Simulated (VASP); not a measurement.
# Sc7SnF24 (a cell with a defect) in VASP: single point with PBE

Aim: the single point of Sc7SnF24 (a cell with a defect) with PBE.

The COD entry that gives the cell may itself be a prediction, so a difference from it is no test against experiment.

Everything below comes from runs of VASP 6.6.1. Logs are shortened: lines on timing, memory, paths and dates and some standing lists are left out, and cuts for length are marked.

## Step 1: Starting point

The cell holds a defect, 32 atoms: a = 7.668 Å, b = 7.668 Å, c = 7.668 Å, α = 86.31°, β = 86.31°, γ = 86.31°.

## Step 2: Single point, PBE

Contents of INCAR:

```
PREC = Accurate
ENCUT = 520
EDIFF = 1E-6
ISMEAR = -1
SIGMA = 0.01
LREAL = Auto
LASPH = True
NELM = 100
ALGO = Fast
ISIF = 2
LWAVE = False
LCHARG = True
GGA = PE
LELF = True
LVHAR = True
NBANDS = 152
NELECT = 258.0
```

Contents of KPOINTS:

```
Automatic mesh
0
Gamma
  3 3 3
```

Contents of POSCAR:

```
Sc7SnF24
1.0
   -5.2444407498     -3.0278792786      4.7030700000
    5.2444407498     -3.0278792786      4.7030700000
    0.0000000000      6.0557585572      4.7030700000
Sn Sc F
1 7 24
Direct
    0.5000000000      0.5000000000      0.5000000000
    0.0000000000      0.0000000000      0.5000000000
    0.0000000000      0.5000000000      0.0000000000
    0.5000000000      0.0000000000      0.0000000000
    0.0000000000      0.0000000000      0.0000000000
    0.5000000000      0.5000000000      0.0000000000
    0.5000000000      0.0000000000      0.5000000000
    0.0000000000      0.5000000000      0.5000000000
    0.4328604676      0.2570437662      0.5651480851
    0.9380506951      0.7476908192      0.5578786533
    0.9396142448      0.2511361387      0.0597953795
    0.4427051792      0.7469049016      0.0635802757
    0.5651480851      0.4328604676      0.2570437662
    0.0597953795      0.9396142448      0.2511361387
    0.0635802757      0.4427051792      0.7469049016
    0.5578786533      0.9380506951      0.7476908192
    0.2570437662      0.5651480851      0.4328604676
    0.7469049016      0.0635802757      0.4427051792
    0.7476908192      0.5578786533      0.9380506951
    0.2511361387      0.0597953795      0.9396142448
    0.5671395324      0.7429562338      0.4348519149
    0.0619493049      0.2523091808      0.4421213467
    0.0603857552      0.7488638613      0.9402046205
    0.5572948208      0.2530950984      0.9364197243
    0.4348519149      0.5671395324      0.7429562338
    0.9402046205      0.0603857552      0.7488638613
    0.9364197243      0.5572948208      0.2530950984
    0.4421213467      0.0619493049      0.2523091808
    0.7429562338      0.4348519149      0.5671395324
    0.2530950984      0.9364197243      0.5572948208
    0.2523091808      0.4421213467      0.0619493049
    0.7488638613      0.9402046205      0.0603857552
```

Potentials or basis: VASP PAW PBE potentials, release 64 (Sn_d, Sc_sv, F).

Run with:

```bash
$ cat potpaw_PBE.64/Sn_d/POTCAR potpaw_PBE.64/Sc_sv/POTCAR potpaw_PBE.64/F/POTCAR > POTCAR
$ mpirun -np 1 vasp_std > vasp.out
```

OUTCAR:

```text
PREC = Accurate
   ENCUT = 520
   EDIFF = 1E-6
   ISMEAR = -1
   LREAL = Auto
   LASPH = True
   NELM = 100
   ISIF = 2
   GGA = PE
   NELECT = 258.0

 ion  position               nearest neighbor table
   1  0.500  0.500  0.500-  13 1.99  25 1.99  21 1.99   9 1.99  17 1.99  29 1.99
   2  0.000  0.000  0.500-  14 2.01  26 2.01  22 2.04  10 2.04  18 2.04  30 2.04
   3  0.000  0.500  0.000-  11 2.01  23 2.01  19 2.04  31 2.04  27 2.04  15 2.04
   4  0.500  0.000  0.000-  20 2.01  32 2.01  28 2.04  16 2.04  12 2.04  24 2.04
   5  0.000  0.000  0.000-  14 2.03  26 2.03  20 2.03  32 2.03  11 2.03  23 2.03
   6  0.500  0.500  0.000-  19 2.00  31 2.00  24 2.00  12 2.00  25 2.09  13 2.09
   7  0.500  0.000  0.500-  16 2.00  28 2.00  18 2.00  30 2.00   9 2.09  21 2.09
   8  0.000  0.500  0.500-  10 2.00  22 2.00  15 2.00  27 2.00  17 2.09  29 2.09
   9  0.433  0.257  0.565-   1 1.99   7 2.09
  10  0.938  0.748  0.558-   8 2.00   2 2.04
  11  0.940  0.251  0.060-   3 2.01   5 2.03
  12  0.443  0.747  0.064-   6 2.00   4 2.04
  13  0.565  0.433  0.257-   1 1.99   6 2.09
  14  0.060  0.940  0.251-   2 2.01   5 2.03
[... 16 lines left out ...]
  31  0.252  0.442  0.062-   6 2.00   3 2.04
  32  0.749  0.940  0.060-   4 2.01   5 2.03

  LATTYP: Found a trigonal (rhomboedric) cell.
 ALAT       =     7.6675340970
 COS(alpha) =     0.0643424416

  Lattice vectors:

 A1 = (  -5.2444407498,  -3.0278792786,   4.7030700000)
 A2 = (   5.2444407498,  -3.0278792786,   4.7030700000)
 A3 = (   0.0000000000,   6.0557585572,   4.7030700000)

Analysis of symmetry for initial positions (statically):
=====================================================================
 Subroutine PRICEL returns:
 Original cell was already a primitive cell.

 Routine SETGRP: Setting up the symmetry group for a
 trigonal (rhombohedral) supercell.

 Subroutine GETGRP returns: Found  6 space group operations
 (whereof  6 operations were pure point group operations)
 out of a pool of 12 trial point group operations.

The static configuration has the point symmetry S_6 .

Analysis of symmetry for dynamics (positions and initial velocities):
=====================================================================
 Subroutine PRICEL returns:
 Original cell was already a primitive cell.

 Routine SETGRP: Setting up the symmetry group for a
 trigonal (rhombohedral) supercell.

 Subroutine GETGRP returns: Found  6 space group operations
 (whereof  6 operations were pure point group operations)
 out of a pool of 12 trial point group operations.

The dynamic configuration has the point symmetry S_6 .

 Subroutine INISYM returns: Found  6 space group operations
 (whereof  6 operations are pure point group operations),
 and found     1 'primitive' translations

----------------------------------------------------------------------------------------

                                     Primitive cell

  volume of cell :     448.0953

  direct lattice vectors                    reciprocal lattice vectors
    -5.244440750 -3.027879279  4.703070000    -0.095339050 -0.055044026  0.070875690
     5.244440750 -3.027879279  4.703070000     0.095339050 -0.055044026  0.070875690
     0.000000000  6.055758557  4.703070000     0.000000000  0.110088053  0.070875690

  length of vectors
     7.667534097  7.667534097  7.667534097     0.130930298  0.130930298  0.130930298

  position of ions in fractional coordinates (direct lattice)
     0.500000000  0.500000000  0.500000000
     0.000000000  0.000000000  0.500000000
     0.000000000  0.500000000  0.000000000
     0.500000000  0.000000000  0.000000000
     0.000000000  0.000000000  0.000000000
     0.500000000  0.500000000  0.000000000
[... 24 lines left out ...]
     0.252309181  0.442121347  0.061949305
     0.748863861  0.940204620  0.060385755

  ion indices of the primitive-cell ions
   primitive index   ion index
                 1           1
                 2           2
                 3           3
                 4           4
                 5           5
                 6           6
[... 24 lines left out ...]
                31          31
                32          32

----------------------------------------------------------------------------------------

 KPOINTS: Automatic mesh

Automatic generation of k-mesh.
 Grid dimensions read from file:
 generate k-points for:    3    3    3

 Generating k-lattice:

  Cartesian coordinates                     Fractional coordinates (reciprocal lattice)
    -0.031779683 -0.018348009  0.023625230     0.333333333  0.000000000  0.000000000
     0.031779683 -0.018348009  0.023625230     0.000000000  0.333333333  0.000000000
     0.000000000  0.036696018  0.023625230     0.000000000  0.000000000  0.333333333

  Length of vectors
     0.043643433  0.043643433  0.043643433

  Shift w.r.t. Gamma in fractional coordinates (k-lattice)
     0.000000000  0.000000000  0.000000000

 Subroutine IBZKPT returns following result:
 ===========================================

 Found      6 irreducible k-points:

 Following reciprocal coordinates:
            Coordinates               Weight
  0.000000  0.000000  0.000000      1.000000
  0.333333  0.000000  0.000000      6.000000
  0.333333  0.333333  0.000000      6.000000
 -0.333333  0.333333  0.000000      6.000000
  0.333333  0.333333  0.333333      2.000000
 -0.333333  0.333333  0.333333      6.000000
   k-points           NKPTS =      6   k-points in BZ     NKDIM =      6   number of bands    NBANDS=    152
   number of dos      NEDOS =    301   number of ions     NIONS =     32
   total plane-waves  NPLWV = 216000
   dimension x,y,z NGX =    60 NGY =   60 NGZ =   60
   dimension x,y,z NGXF=   120 NGYF=  120 NGZF=  120
   ions per type =               1   7  24
   NGX,Y,Z   is equivalent  to a cutoff of  13.01, 13.01, 13.01 a.u.
   NGXF,Y,Z  is equivalent  to a cutoff of  26.02, 26.02, 26.02 a.u.
 SYSTEM =  unknown system
   PREC   = accura    normal or accurate (medium, high low for compatibility)
   ISTART =      0    job   : 0-new  1-cont  2-samecut
   ICHARG =      2    charge: 1-file 2-atom 10-const
   ISPIN  =      1    spin polarized calculation?
   LNONCOLLINEAR =      F non collinear calculations
   LSORBIT =      F    spin-orbit coupling
   LASPH  =      T    aspherical Exc in radial PAW
   ENCUT  =  520.0 eV  38.22 Ry    6.18 a.u.  14.26 14.26 14.26*2*pi/ulx,y,z
   NELM   =    100;   NELMIN=  2; NELMDL= -5     # of ELM steps
   EDIFF  = 0.1E-05   stopping-criterion for ELM
   LREAL  =      T    real-space projection
   EDIFFG = 0.1E-04   stopping-criterion for IOM
   NSW    =      0    number of steps for IOM
   IBRION =     -1    ionic relax: 0-MD 1-quasi-New 2-CG
   NFREE  =      0    steps in history (QN), initial steepest desc. (CG)
   ISIF   =      2    stress and relaxation
   ISYM   =      2    0-nonsym 1-usesym 2-fastsym
   POTIM  = 0.5000    time-step for ionic-motion
   TEBEG  =    0.0;   TEEND  =   0.0 temperature during run
   PSTRESS=    0.0 pullay stress
   NELECT =     258.0000    total number of electrons
   NUPDOWN=      -1.0000    fix difference up-down
   EMIN   =  10.00;   EMAX   =-10.00  energy-range for DOS
   EFERMI =   0.00;   METHOD = LEGACY
   ISMEAR =    -1;   SIGMA  =   0.01  broadening in eV -4-tet -1-fermi 0-gaus
   EFERMI_NEDOS =   21; number of points for ismear=-14 and -15
   IALGO  =     68    algorithm
   IMIX   =      4    mixing-type and parameters
     AMIX     =   0.40;   BMIX     =  1.00
     AMIX_MAG =   1.60;   BMIX_MAG =  1.00
  volume/ion in A,a.u.               =      14.00        94.50
  Fermi-wavevector in a.u.,A,eV,Ry     =   1.361940  2.573693 25.237176  1.854880
  Thomas-Fermi vector in A             =   2.488473
   LORBIT       =      0    0 simple, 1 ext, 2 COOP (PROOUT), +10 PAW based schemes
   GGA     = PE    functional components
   LHFCALC =     F    Hartree Fock is set to
   AEXX    =    0.0000 exact exchange contribution
   IVDW    =     0    specifies the selected vdW correction
   LEPSILON=     F    determine dielectric tensor
   LRPA    =     F    only Hartree local field effects (RPA)
 non-spin polarized calculation
 RMM-DIIS sequential band-by-band and
  energy-cutoff  :      520.00
  volume of cell :      448.10
 maximum number of plane-waves:     12076
 NGX is ok and might be reduce to    60
   NGX = 29   NGY = 29   NGZ = 29

 number of electron     258.0000105 magnetization

 Free energy of the ion-electron system (eV)
  ---------------------------------------------------
  ext. energy  EPLUGINS =         0.00000000
  ---------------------------------------------------
  free energy    TOTEN  =      -211.81406125 eV

  energy without entropy =     -211.81406125  energy(sigma->0) =     -211.81406125

 E-fermi :  -1.9040     XC(G=0):  -9.1031

 val. band max:       -2.2873633056   @ k =   0.3333   0.0000   0.0000
 cond. band min:       2.4942316602   @ k =   0.0000   0.0000   0.0000
 fundamental gap:      4.7815949658
 Fermi energy:        -1.9040436206

 k-point     1 :       0.0000    0.0000    0.0000
  band No.  band energies     occupation
      1     -48.5624      2.00000
      2     -48.5623      2.00000
      3     -48.5623      2.00000
      4     -48.1851      2.00000
      5     -48.1850      2.00000
      6     -48.1850      2.00000
[... 133 lines left out ...]
    140       4.5838      0.00000
    141       4.6895      0.00000

 k-point     2 :       0.3333    0.0000    0.0000
  band No.  band energies     occupation
      1     -48.5624      2.00000
      2     -48.5623      2.00000
      3     -48.5623      2.00000
      4     -48.1851      2.00000
      5     -48.1850      2.00000
      6     -48.1850      2.00000
[... 133 lines left out ...]
    140       4.6260      0.00000
    141       4.7049      0.00000

 k-point     3 :       0.3333    0.3333    0.0000
  band No.  band energies     occupation
      1     -48.5624      2.00000
      2     -48.5623      2.00000
      3     -48.5623      2.00000
      4     -48.1851      2.00000
      5     -48.1850      2.00000
      6     -48.1850      2.00000
[... 133 lines left out ...]
    140       4.6759      0.00000
    141       4.7465      0.00000

 k-point     4 :      -0.3333    0.3333    0.0000
  band No.  band energies     occupation
      1     -48.5624      2.00000
      2     -48.5623      2.00000
      3     -48.5623      2.00000
      4     -48.1851      2.00000
      5     -48.1850      2.00000
      6     -48.1850      2.00000
[... 133 lines left out ...]
    140       4.6870      0.00000
    141       4.7651      0.00000

 k-point     5 :       0.3333    0.3333    0.3333
  band No.  band energies     occupation
      1     -48.5623      2.00000
      2     -48.5623      2.00000
      3     -48.5623      2.00000
      4     -48.1851      2.00000
      5     -48.1850      2.00000
      6     -48.1850      2.00000
[... 133 lines left out ...]
    140       4.7912      0.00000
    141       4.8108      0.00000

 k-point     6 :      -0.3333    0.3333    0.3333
  band No.  band energies     occupation
      1     -48.5623      2.00000
      2     -48.5623      2.00000
      3     -48.5623      2.00000
      4     -48.1851      2.00000
      5     -48.1851      2.00000
      6     -48.1851      2.00000
[... 133 lines left out ...]
    140       4.7815      0.00000
    141       4.8003      0.00000
 [bands above 141 left out]

------------------------ aborting loop because EDIFF is reached ----------------------------------------

  FORCE on cell =-STRESS in cart. coord.  units (eV):
  Direction    XX          YY          ZZ          XY          YZ          ZX
  --------------------------------------------------------------------------------------
  -------------------------------------------------------------------------------------
  Total        2.4262251      2.4262251      3.7678128     -0.0000000     -0.0000000     -0.0000000
  in kB        8.6750352      8.6750352     13.4719190     -0.0000001     -0.0000000     -0.0000000
  external PRESSURE =      10.2739965 kB  Pullay stress =       0.0000000 kB

 VOLUME and BASIS-vectors are now :
 -----------------------------------------------------------------------------
  energy-cutoff  :      520.00
  volume of cell :      448.10
      direct lattice vectors                 reciprocal lattice vectors
    -5.244440750 -3.027879279  4.703070000    -0.095339050 -0.055044026  0.070875690
     5.244440750 -3.027879279  4.703070000     0.095339050 -0.055044026  0.070875690
     0.000000000  6.055758557  4.703070000     0.000000000  0.110088053  0.070875690

 POSITION                                       TOTAL-FORCE (eV/Angst)
 -----------------------------------------------------------------------------------
      0.00000      0.00000      7.05461        -0.000000     -0.000000     -0.000000
      0.00000      3.02788      2.35154        -0.000000     -0.000000     -0.000000
      2.62222     -1.51394      2.35154        -0.000000     -0.000000     -0.000000
     -2.62222     -1.51394      2.35154        -0.000000     -0.000000     -0.000000
      0.00000      0.00000      0.00000        -0.000000     -0.000000     -0.000000
      0.00000     -3.02788      4.70307        -0.000000     -0.000000     -0.000000
[... 24 lines left out ...]
      0.99546     -1.72750      3.55731         0.013012      0.057701     -0.035456
      1.00348     -4.74861      8.22781        -0.025482      0.024381      0.007164
 -----------------------------------------------------------------------------------
    total drift:                               -0.000000      0.000000      0.000000

  FREE ENERGIE OF THE ION-ELECTRON SYSTEM (eV)
  ---------------------------------------------------
  free  energy   TOTEN  =      -211.8140612509 eV

  energy  without entropy=     -211.8140612509  energy(sigma->0) =     -211.81406125
```

Run time: 6.8 min. Hardware: 1 thread of Intel Xeon 6975P-C (Granite Rapids), shared host; peak memory 0.63 GiB.

What came out:

| Item | Value |
| --- | --- |
| Free energy | -211.8141 eV |
| Largest force | 0.095 eV/Å |
| Band gap on the k mesh | 4.78 eV, indirect (least direct gap 4.80 eV) |

Forces on the atoms (eV/Å):
```
Sn   0.000  0.000  0.000
Sc   0.000  0.000  0.000
Sc   0.000  0.000  0.000
Sc   0.000  0.000  0.000
Sc   0.000  0.000  0.000
Sc   0.000  0.000  0.000
Sc   0.000  0.000  0.000
Sc   0.000  0.000  0.000
F   -0.012  0.083 -0.044
F    0.056  0.018  0.035
F    0.008  0.034 -0.007
F    0.055  0.023  0.035
F   -0.066 -0.052 -0.044
F   -0.034 -0.010 -0.007
F   -0.048  0.036  0.035
F   -0.043  0.040  0.035
F    0.078 -0.031 -0.044
F   -0.007 -0.059  0.035
F   -0.013 -0.058  0.035
F    0.025 -0.024 -0.007
F    0.012 -0.083  0.044
F   -0.056 -0.018 -0.035
F   -0.008 -0.034  0.007
F   -0.055 -0.023 -0.035
F    0.066  0.052  0.044
F    0.034  0.010  0.007
F    0.048 -0.036 -0.035
F    0.043 -0.040 -0.035
F   -0.078  0.031  0.044
F    0.007  0.059 -0.035
F    0.013  0.058 -0.035
F   -0.025  0.024  0.007
```

Levels at points of the mesh, in eV from the valence-band top:
```csv
k point,band 126,band 127,band 128,band 129,band 130,band 131,band 132,band 133
"(0.00, 0.00, 0.00)",-0.15,-0.14,-0.01,-0.01,4.78,6.45,6.45,6.50
```

Caveat: the cell carries a net charge on a neutralising background, which shifts energy and pressure; the cell is charged against a uniform background, so pressure and absolute levels hang on convention; spin-orbit coupling is left out, which moves the levels of the heavy elements.
